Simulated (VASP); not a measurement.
Wanted: the native input for a VASP 6.6.1 run.

```
Task                   : single point
Functional             : PBE
Dispersion             : D3(BJ)
Potentials or basis    : VASP PAW PBE potentials, release 64 (Sc_sv, In_d, N, H)
Cutoff                 : 520 eV
k mesh                 : 1 × 1 × 1
Occupations            : fermi-dirac, width 0.1 eV
Spin                   : no spin polarisation
Dipole correction      : no
Further INCAR settings : LREAL = Auto; ALGO = Normal; EDIFF = 1e-06; NBANDS = 166
```

The structure of Sc12In12HN lies in POSCAR:

```
Sc12In12HN
1.0
    9.0366650000      0.0000000000      0.0000000000
    0.0000000000      8.7594710000      0.0000000000
    0.0000000000      0.0000000000     17.5183330000
Sc In N H
12 12 1 1
Direct
    0.0000000000      0.0000000000      0.0570830569
    0.2498820085     -0.0002739891      0.1862962646
   -0.0002655847     -0.0002739891      0.3164741759
    0.0000000000      0.4999959472      0.0570830569
    0.2497602821      0.5001443580      0.1861250154
    0.0002323866      0.5002356877      0.3154067228
    0.4999964035      0.0000000000      0.0570830569
    0.7500554685     -0.0001712432      0.1868556786
    0.5018444304     -0.0018265943      0.3225592298
    0.4999964035      0.4999959472      0.0570830569
    0.7501439967      0.5000530283      0.1866444713
    0.4998525452      0.5000644445      0.3169137155
    0.2500037348      0.2500036817      0.0570830569
    0.0000663962      0.2500150979      0.1860508075
    0.2500037348      0.2499808493      0.3149728915
    0.2500037348      0.7499996290      0.0570830569
    0.0002545187      0.7500452938      0.1858681417
    0.2494614993      0.7499311317      0.3149785998
    0.7500001383      0.2500036817      0.0570830569
    0.4999300074      0.2498895196      0.1860964739
    0.7500444024      0.2500835952      0.3147788091
    0.7500001383      0.7499996290      0.0570830569
    0.4997861490      0.7500681263      0.1859994327
    0.7507747604      0.7499653803      0.3153553480
    0.6009628552      0.8714795677      0.4891104650
    0.6992070637      0.8483046522      0.5187422799
```

These files were run (other wordings do the same):

INCAR

```
ALGO = Normal
EDIFF = 1E-6
ENCUT = 520
GGA = PE
ISIF = 2
ISMEAR = -1
IVDW = 12
LASPH = T
LCHARG = T
LELF = T
LREAL = Auto
LVHAR = T
LWAVE = F
NBANDS = 166
NELM = 100
PREC = Accurate
SIGMA = 0.1
```

KPOINTS

```
k-points
0
Gamma
  1 1 1
```

Potentials or basis: VASP PAW PBE potentials, release 64 (Sc_sv, In_d, N, H).

Launch:

```console
$ cat potpaw_PBE.64/Sc_sv/POTCAR potpaw_PBE.64/In_d/POTCAR potpaw_PBE.64/N/POTCAR potpaw_PBE.64/H/POTCAR > POTCAR
$ mpirun -np 1 vasp_gam > vasp.out
```

Results of the run:

| Property | Result |
| --- | --- |
| Largest force | 1.529 eV/Å |
| Band gap on the k mesh | 0.10 eV, direct |
| Dispersion energy per atom | -0.247 eV |

Caveat: spin-orbit coupling is left out, which moves the levels of the heavy elements.

Run time: 9.4 min on 1 thread of AMD EPYC 9R45 96-Core Processor (Zen 5) (shared host), peak memory 1.2 GiB.
